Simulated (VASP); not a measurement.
## What goes wrong when CaSi2 is relaxed with a bad input

Some relaxations of CaSi2 get a fault in the input on purpose. Which of them show, and how? The starting structure is a computed structure from the Materials Project.

Method: Kohn-Sham DFT with plane waves and PAW; PBEsol, in VASP 6.6.1.

### Step 1. Starting point

It takes space group R-3m (No. 166, trigonal). The conventional cell has a = 3.838 Å, b = 3.838 Å, c = 15.836 Å, α = 90.00°, β = 90.00°, γ = 120.00°. Nearest to Ca lie 8 Si at 3.10 to 3.12 Å. Si has 3 Si at 2.41 Å and 4 Ca at 3.10 to 3.12 Å nearest. Farther neighbours are not listed.

### Step 2. Reference relaxation

Contents of INCAR:

```
SYSTEM = CaSi2
PREC = Accurate
ENCUT = 450
EDIFF = 1E-06
NELM = 100
ISMEAR = 1
SIGMA = 0.15
LREAL = .FALSE.
ALGO = Normal
GGA = PS
NBANDS = 15
LORBIT = 11
LWAVE = .FALSE.
LCHARG = .FALSE.
KPAR = 2
IBRION = 2
NSW = 50
ISIF = 3
EDIFFG = -0.01
```

Contents of POSCAR:

```
CaSi2
1.0
    1.9191307342      1.1080106460      5.2785132902
   -1.9191307342      1.1080106460      5.2785132902
    0.0000000000     -2.2160212920      5.2785132902
Ca Si
1 2
Direct
    0.0000000000      0.0000000000      0.0000000000
    0.1968395500      0.1968395500      0.1968395500
    0.8031604500      0.8031604500      0.8031604500
```

Contents of KPOINTS:

```
Automatic mesh
0
Gamma
12 12 12
0 0 0
```

PAW data sets: Ca_sv and Si (PBE family, release 64).

Run with:

```console
mpirun -np 2 vasp_std
```

Output:

```text
[banner, memory and clock lines left out]
running    2 mpi-ranks, on    1 nodes
 distrk:  each k-point on    1 cores,    2 groups
 distr:  one band on    1 cores,    1 groups

 POSCAR found type information on POSCAR CaSi
 POSCAR found :  2 types and       3 ions
|                                                                             |
|               ----> ADVICE to this user running VASP <----                  |
|                                                                             |
|     You enforced a specific xc type in the INCAR file but a different       |
|     [... a line on the potential file left out ...]
|     I HOPE YOU KNOW WHAT YOU ARE DOING!                                     |
|                                                                             |

 LDA part: xc-table for (Slater+PW92), standard interpolation
 POSCAR, INCAR and KPOINTS ok, starting setup
 FFT: planning ... GRIDC
 FFT: planning ... GRID_SOFT
 FFT: planning ... GRID
 WAVECAR not read
 entering main loop
       N       E                     dE             d eps       ncg     rms          rms(c)
DAV:   1     0.845779511947E+02    0.84578E+02   -0.74819E+03  5670   0.958E+02
DAV:   2    -0.118705694297E+02   -0.96449E+02   -0.93761E+02  6937   0.231E+02
DAV:   3    -0.149841770964E+02   -0.31136E+01   -0.30893E+01  9495   0.380E+01
DAV:   4    -0.150916308353E+02   -0.10745E+00   -0.10739E+00  7672   0.589E+00
DAV:   5    -0.150940176160E+02   -0.23868E-02   -0.23866E-02  9092   0.782E-01    0.555E+00
DAV:   6    -0.149263935776E+02    0.16762E+00   -0.12689E-01  7701   0.196E+00    0.326E+00
DAV:   7    -0.148634285103E+02    0.62965E-01   -0.14275E-01  7624   0.237E+00    0.302E-01
DAV:   8    -0.148629892782E+02    0.43923E-03   -0.20418E-02  7666   0.695E-01    0.154E-01
DAV:   9    -0.148631105187E+02   -0.12124E-03   -0.11791E-03  7792   0.202E-01    0.873E-02
DAV:  10    -0.148631545010E+02   -0.43982E-04   -0.23195E-04  7478   0.784E-02    0.170E-02
DAV:  11    -0.148631503329E+02    0.41681E-05   -0.20632E-05  8125   0.345E-02    0.151E-02
DAV:  12    -0.148631507271E+02   -0.39413E-06   -0.10871E-06  4892   0.670E-03
   1 F= -.14863151E+02 E0= -.14863024E+02  d E =-.148632E+02
[...]
2 F= -.14869861E+02 E0= -.14869716E+02  d E =-.670984E-02
[...]
3 F= -.14870234E+02 E0= -.14870094E+02  d E =-.708344E-02
[...]
4 F= -.14871167E+02 E0= -.14871077E+02  d E =-.932624E-03
 trial-energy change:   -0.000933  1 .order   -0.000933   -0.001359   -0.000508
 step:   1.5385(harm=  1.5385)  dis= 0.00920  next Energy=   -14.871319 (dE=-0.109E-02)
 bond charge predicted
       N       E                     dE             d eps       ncg     rms          rms(c)
DAV:   1    -0.148713215710E+02   -0.15406E-03   -0.62764E-03  5782   0.484E-01    0.312E-02
DAV:   2    -0.148713250789E+02   -0.35079E-05   -0.26565E-04  8246   0.103E-01    0.178E-02
DAV:   3    -0.148713177456E+02    0.73333E-05   -0.12751E-05  7594   0.283E-02    0.804E-03
DAV:   4    -0.148713176401E+02    0.10555E-06   -0.24795E-06  8295   0.109E-02
   5 F= -.14871318E+02 E0= -.14871260E+02  d E =-.108348E-02
 curvature:  -0.83 expect dE=-0.126E-04 dE for cont linesearch -0.110E-07
 trial: gam= 0.00923 g(F)=  0.528E-06 g(S)=  0.145E-04 ort =-0.450E-05 (trialstep = 0.108E+01)
 search vector abs. value=  0.151E-04
 reached required accuracy - stopping structural energy minimisation
```

Wall time 4.3 min (2 MPI ranks of AMD EPYC 9R14 (Zen 4), shared host); peak memory 0.66 GiB; 8.6 min of CPU time.

The logs omit lines about the potential files and the build; timing stands in the text.

OUTCAR, selected parts (step 2):

```text
ion  position               nearest neighbor table
   1  0.000  0.000  0.000-   3 3.10   2 3.10   3 3.10   3 3.10   2 3.10   2 3.10   3 3.12   2 3.12

  LATTYP: Found a trigonal (rhomboedric) cell.
 ALAT       =     5.7248102957
 COS(alpha) =     0.7752410902

 Subroutine GETGRP returns: Found 12 space group operations
 (whereof 12 operations were pure point group operations)

The static configuration has the point symmetry D_3d.

 Found    189 irreducible k-points:

   k-points           NKPTS =    189   k-points in BZ     NKDIM =    189   number of bands    NBANDS=     15

   dimension x,y,z NGX =    40 NGY =   40 NGZ =   40
   dimension x,y,z NGXF=    80 NGYF=   80 NGZF=   80

   ENCUT  =  450.0 eV  33.07 Ry    5.75 a.u.   9.90  9.90  9.90*2*pi/ulx,y,z

   NELECT =      18.0000    total number of electrons

 k-points in reciprocal lattice and weights: Automatic mesh
   0.00000000  0.00000000  0.00000000       0.001
   0.08333333 -0.00000000  0.00000000       0.003
   0.16666667  0.00000000  0.00000000       0.003
   0.25000000 -0.00000000  0.00000000       0.003
   0.33333333  0.00000000  0.00000000       0.003
   0.41666667 -0.00000000 -0.00000000       0.003
   0.50000000 -0.00000000  0.00000000       0.002
   0.08333333  0.08333333  0.00000000       0.003
   0.16666667  0.08333333  0.00000000       0.007
[...]
-0.41666667  0.50000000  0.41666667       0.003
   0.50000000  0.50000000  0.50000000       0.001

 average (electrostatic) potential at core
       1 -44.1478       2 -83.6570       3 -83.6570

 E-fermi :   5.3237

 k-point     1 :       0.0000    0.0000    0.0000
  band No.  band energies     occupation
    ...
      5      -5.9578      2.00000
      6       1.0492      2.00000
      7       2.8867      2.00000
      8       4.3852      2.00000
      9       4.3852      2.00000
     10       7.4266     -0.00000
     11       8.2972     -0.00000
     12       8.2972     -0.00000
     13       8.3151     -0.00000
     14       8.3151     -0.00000
    ...

 k-point     2 :       0.0833   -0.0000    0.0000
  band No.  band energies     occupation
    ...
      5      -5.8688      2.00000
      6       1.0347      2.00000
      7       3.0089      2.00000
      8       3.8118      2.00000
      9       4.2329      2.00000
     10       7.7257     -0.00000
     11       8.0304     -0.00000
     12       8.0869     -0.00000
     13       8.4326      0.00000
     14       8.9042      0.00000
    ...

 k-point     3 :       0.1667    0.0000    0.0000
  band No.  band energies     occupation
    ...
      5      -5.6052      2.00000
      6       0.9465      2.00000
      7       2.7879      2.00000
      8       3.3389      2.00000
      9       3.8801      2.00000
     10       7.2218     -0.00000
     11       7.6537     -0.00000
     12       8.1626     -0.00000
     13       9.1305      0.00000
     14       9.4042      0.00000
    ...

  Total        0.0146724      0.0146724     -0.0217448      0.0000000      0.0000000      0.0000000
  in kB        0.3574923      0.3574923     -0.5298094      0.0000000      0.0000000      0.0000000
  external PRESSURE =       0.0617251 kB  Pullay stress =       0.0000000 kB

  energy-cutoff  :      450.00
  volume of cell :       65.76
      direct lattice vectors                 reciprocal lattice vectors
     1.905241289  1.099991571  5.229440240     0.262433952  0.151516313  0.063741685
    -1.905241289  1.099991571  5.229440240    -0.262433952  0.151516313  0.063741685
     0.000000000 -2.199983142  5.229440240     0.000000000 -0.303032625  0.063741685

 POSITION                                       TOTAL-FORCE (eV/Angst)
 -----------------------------------------------------------------------------------
      0.00000     -0.00000      0.00000         0.000000      0.000000     -0.000000
      0.00000      0.00000      3.10078         0.000000      0.000000     -0.002338
      0.00000      0.00000     12.58754         0.000000      0.000000      0.002338
 -----------------------------------------------------------------------------------
    total drift:                               -0.000000     -0.000000     -0.000000

  FREE ENERGIE OF THE ION-ELECTRON SYSTEM (eV)
  ---------------------------------------------------
  free  energy   TOTEN  =       -14.8713176401 eV

  energy  without entropy=      -14.8711458317  energy(sigma->0) =      -14.87126037

 reached required accuracy - stopping structural energy minimisation

 total charge
# of ion       s       p       d       tot
------------------------------------------
    1        2.044   5.851   0.287   8.182
    2        0.767   0.904   0.000   1.671
    3        0.767   0.904   0.000   1.671
--------------------------------------------------
tot          3.579   7.658   0.287  11.524

[... 3 further parts left out ...]
```

The PAW data sets were made with PBE, which is usual practice but a small mismatch for other functionals. The run keeps the 12 symmetry operations of its start, so it cannot find a distortion of lower symmetry.

The reference relaxation ends at 21.919 Å³ an atom.

### Step 3. Relaxation with a cutoff far too low

A slip made on purpose: a cutoff far too low. Against step 2 the input has PREC = Normal and ENCUT = 150 (also changed: NELM).

INCAR, as its differences from that of step 2:

```diff
@@ -1,6 +1,6 @@
 SYSTEM = CaSi2
-PREC = Accurate
-ENCUT = 450
+PREC = Normal
+ENCUT = 150
 EDIFF = 1E-06
-NELM = 100
+NELM = 60
 ISMEAR = 1
```

POSCAR is that of step 2.

KPOINTS is that of step 2.

Run with:

```console
mpirun -np 2 vasp_std
```

Output:

```text
[banner, memory and clock lines left out]
running    2 mpi-ranks, on    1 nodes
[...]
[... a notice as in an earlier step ...]

 LDA part: xc-table for (Slater+PW92), standard interpolation
 POSCAR, INCAR and KPOINTS ok, starting setup
[...]
entering main loop
       N       E                     dE             d eps       ncg     rms          rms(c)
DAV:   1     0.192958668590E+02    0.19296E+02   -0.42587E+03  6968   0.424E+02
DAV:   2    -0.151424130607E+02   -0.34438E+02   -0.33748E+02  7525   0.121E+02
DAV:   3    -0.158539382855E+02   -0.71153E+00   -0.71022E+00  8683   0.148E+01
DAV:   4    -0.158627058730E+02   -0.87676E-02   -0.87671E-02  7208   0.160E+00
[...]
DAV:  10    -0.155535011891E+02   -0.57381E-04   -0.11812E-04  8841   0.506E-02    0.165E-02
DAV:  11    -0.155534990614E+02    0.21277E-05   -0.17954E-05  7837   0.254E-02    0.750E-03
DAV:  12    -0.155534991453E+02   -0.83865E-07   -0.20778E-06  6295   0.684E-03
   1 F= -.15553499E+02 E0= -.15553592E+02  d E =-.155535E+02
[... from here on, the cycles between the ionic steps are left out ...]
   2 F= -.13853324E+02 E0= -.13853823E+02  d E =0.170017E+01
   3 F= -.16137419E+02 E0= -.16137213E+02  d E =-.583920E+00
   4 F= -.16140661E+02 E0= -.16140441E+02  d E =-.587162E+00
   5 F= -.16140564E+02 E0= -.16140341E+02  d E =-.587065E+00
   6 F= -.16164769E+02 E0= -.16164525E+02  d E =-.242050E-01
   7 F= -.16167126E+02 E0= -.16166959E+02  d E =-.265623E-01
   8 F= -.16167126E+02 E0= -.16166952E+02  d E =-.265618E-01
   9 F= -.16167115E+02 E0= -.16166973E+02  d E =0.111295E-04
  10 F= -.16167273E+02 E0= -.16167114E+02  d E =-.147204E-03
  11 F= -.16167294E+02 E0= -.16167143E+02  d E =-.211251E-04
 trial-energy change:   -0.000021  1 .order   -0.000023   -0.000059    0.000013
 step:   0.6937(harm=  0.6937)  dis= 0.00029  next Energy=   -16.167297 (dE=-0.242E-04)
 reached required accuracy - stopping structural energy minimisation
```

Run time: 67 s. Hardware: 2 MPI ranks; peak memory 0.24 GiB; 2.2 min of CPU time.

OUTCAR, selected parts (step 3):

```text
  Total        0.0134588      0.0134588     -0.0010735      0.0000000      0.0000000     -0.0000000
  in kB        0.3721496      0.3721496     -0.0296822      0.0000000      0.0000000     -0.0000000
  external PRESSURE =       0.2382056 kB  Pullay stress =       0.0000000 kB

 POSITION                                       TOTAL-FORCE (eV/Angst)
 -----------------------------------------------------------------------------------
     -0.00000      0.00000      0.00000         0.000000      0.000000      0.000000
      0.00000      0.00000      2.99713         0.000000     -0.000000      0.003289
      0.00000      0.00000     12.02205        -0.000000      0.000000     -0.003289
 -----------------------------------------------------------------------------------
    total drift:                                0.000000      0.000000     -0.000000

  FREE ENERGIE OF THE ION-ELECTRON SYSTEM (eV)
  ---------------------------------------------------
  free  energy   TOTEN  =       -16.1672940741 eV

  energy  without entropy=      -16.1668395211  energy(sigma->0) =      -16.16714256

[... 2 parts as in an earlier step ...]

[... 2 further parts left out ...]
[key lines of the parts left out:]
E-fermi :   6.2982
```

Logs of long relaxations may skip ionic steps without a mark.

With a cutoff far too low the cell ends at 19.314 Å³ an atom, -11.88 % from the reference.

### Step 4. Relaxation with a smearing far too wide

A slip made on purpose: a smearing far too wide. Against step 2 the input has ISMEAR = 0 and SIGMA = 2 (also changed: NELM).

INCAR, as its differences from that of step 3:

```diff
@@ -1,8 +1,8 @@
 SYSTEM = CaSi2
-PREC = Normal
-ENCUT = 150
+PREC = Accurate
+ENCUT = 450
 EDIFF = 1E-06
 NELM = 60
-ISMEAR = 1
-SIGMA = 0.15
+ISMEAR = 0
+SIGMA = 2
 LREAL = .FALSE.
```

POSCAR is that of step 3.

KPOINTS is that of step 3.

Run with:

```console
mpirun -np 2 vasp_std
```

Output:

```text
[... set-up lines as in an earlier step ...]
 entering main loop
       N       E                     dE             d eps       ncg     rms          rms(c)
DAV:   1     0.836737499559E+02    0.83674E+02   -0.74819E+03  5670   0.958E+02
DAV:   2    -0.128486579186E+02   -0.96522E+02   -0.93776E+02  6937   0.231E+02
DAV:   3    -0.160088866088E+02   -0.31602E+01   -0.31141E+01  9495   0.379E+01
DAV:   4    -0.161182901206E+02   -0.10940E+00   -0.10923E+00  7672   0.593E+00
[...]
DAV:  10    -0.159556606125E+02   -0.91160E-05   -0.92494E-05  7215   0.495E-02    0.216E-02
DAV:  11    -0.159556588892E+02    0.17232E-05   -0.13370E-05  8037   0.284E-02    0.809E-03
DAV:  12    -0.159556588454E+02    0.43799E-07   -0.10744E-06  5042   0.692E-03
   1 F= -.15955659E+02 E0= -.14644946E+02  d E =-.159557E+02
[...]
N       E                     dE             d eps       ncg     rms          rms(c)
DAV:   1    -0.159566634882E+02   -0.10046E-02   -0.27622E-02  6706   0.153E+00    0.172E-01
DAV:   2    -0.159560057654E+02    0.65772E-03   -0.23713E-03  7674   0.426E-01    0.991E-02
DAV:   3    -0.159557767223E+02    0.22904E-03   -0.13539E-03 10454   0.268E-01    0.333E-02
DAV:   4    -0.159557731791E+02    0.35432E-05   -0.83331E-05  7308   0.889E-02    0.106E-02
DAV:   5    -0.159557829020E+02   -0.97229E-05   -0.77646E-06  8894   0.162E-02    0.546E-03
DAV:   6    -0.159557852932E+02   -0.23912E-05   -0.32056E-06  7921   0.751E-03    0.344E-03
DAV:   7    -0.159557861603E+02   -0.86710E-06   -0.33809E-07  4362   0.439E-03
   2 F= -.15955786E+02 E0= -.14648291E+02  d E =-.127315E-03
 trial-energy change:   -0.000127  1 .order   -0.000125   -0.000277    0.000026
 step:   0.9136(harm=  0.9136)  dis= 0.00002  next Energy=   -15.955785 (dE=-0.127E-03)
[...]
N       E                     dE             d eps       ncg     rms          rms(c)
DAV:   1    -0.159557942105E+02   -0.89173E-05   -0.20820E-04  6496   0.132E-01    0.151E-02
DAV:   2    -0.159557894509E+02    0.47596E-05   -0.18280E-05  7448   0.372E-02    0.865E-03
DAV:   3    -0.159557879069E+02    0.15440E-05   -0.10104E-05 10423   0.233E-02    0.285E-03
DAV:   4    -0.159557876477E+02    0.25919E-06   -0.59365E-07  4368   0.771E-03
   3 F= -.15955788E+02 E0= -.14648036E+02  d E =-.128802E-03
[...]
reached required accuracy - stopping structural energy minimisation
```

Elapsed: 3.1 min, on 2 MPI ranks; peak memory 0.63 GiB.

Parts of OUTCAR (step 4):

```text
  Total        0.0147729      0.0147729     -0.0114887      0.0000000     -0.0000000      0.0000000
  in kB        0.3525608      0.3525608     -0.2741827      0.0000000     -0.0000000      0.0000000
  external PRESSURE =       0.1436463 kB  Pullay stress =       0.0000000 kB

 POSITION                                       TOTAL-FORCE (eV/Angst)
 -----------------------------------------------------------------------------------
      0.00000      0.00000      0.00000         0.000000      0.000000     -0.000000
      0.00000      0.00000      3.11213         0.000000      0.000000      0.009122
      0.00000      0.00000     12.69848         0.000000      0.000000     -0.009122
 -----------------------------------------------------------------------------------
    total drift:                                0.000000      0.000000     -0.000000

  FREE ENERGIE OF THE ION-ELECTRON SYSTEM (eV)
  ---------------------------------------------------
  free  energy   TOTEN  =       -15.9557876477 eV

  energy  without entropy=      -13.3402838004  energy(sigma->0) =      -14.64803572

[... 2 parts as in an earlier step ...]

[... 2 further parts left out ...]
[key lines of the parts left out:]
E-fermi :   4.9507
```

With a smearing far too wide the cell ends at 22.378 Å³ an atom, +2.09 % from the reference.

(Part 1 of 2 ends here.)

[Lines on the potential files, build, host, timing and source positions are cut from VASP's logs without a mark.]

[Logs are printed without paths, hosts, clocks, repeated set-up lines and the standing remarks that a program may print on its own settings, such as how far it seeks lower states.]

[Hosts, paths, dates, database ids (printed as entryN), source tags and the programs' standing remarks are cut or masked in the printed files.]
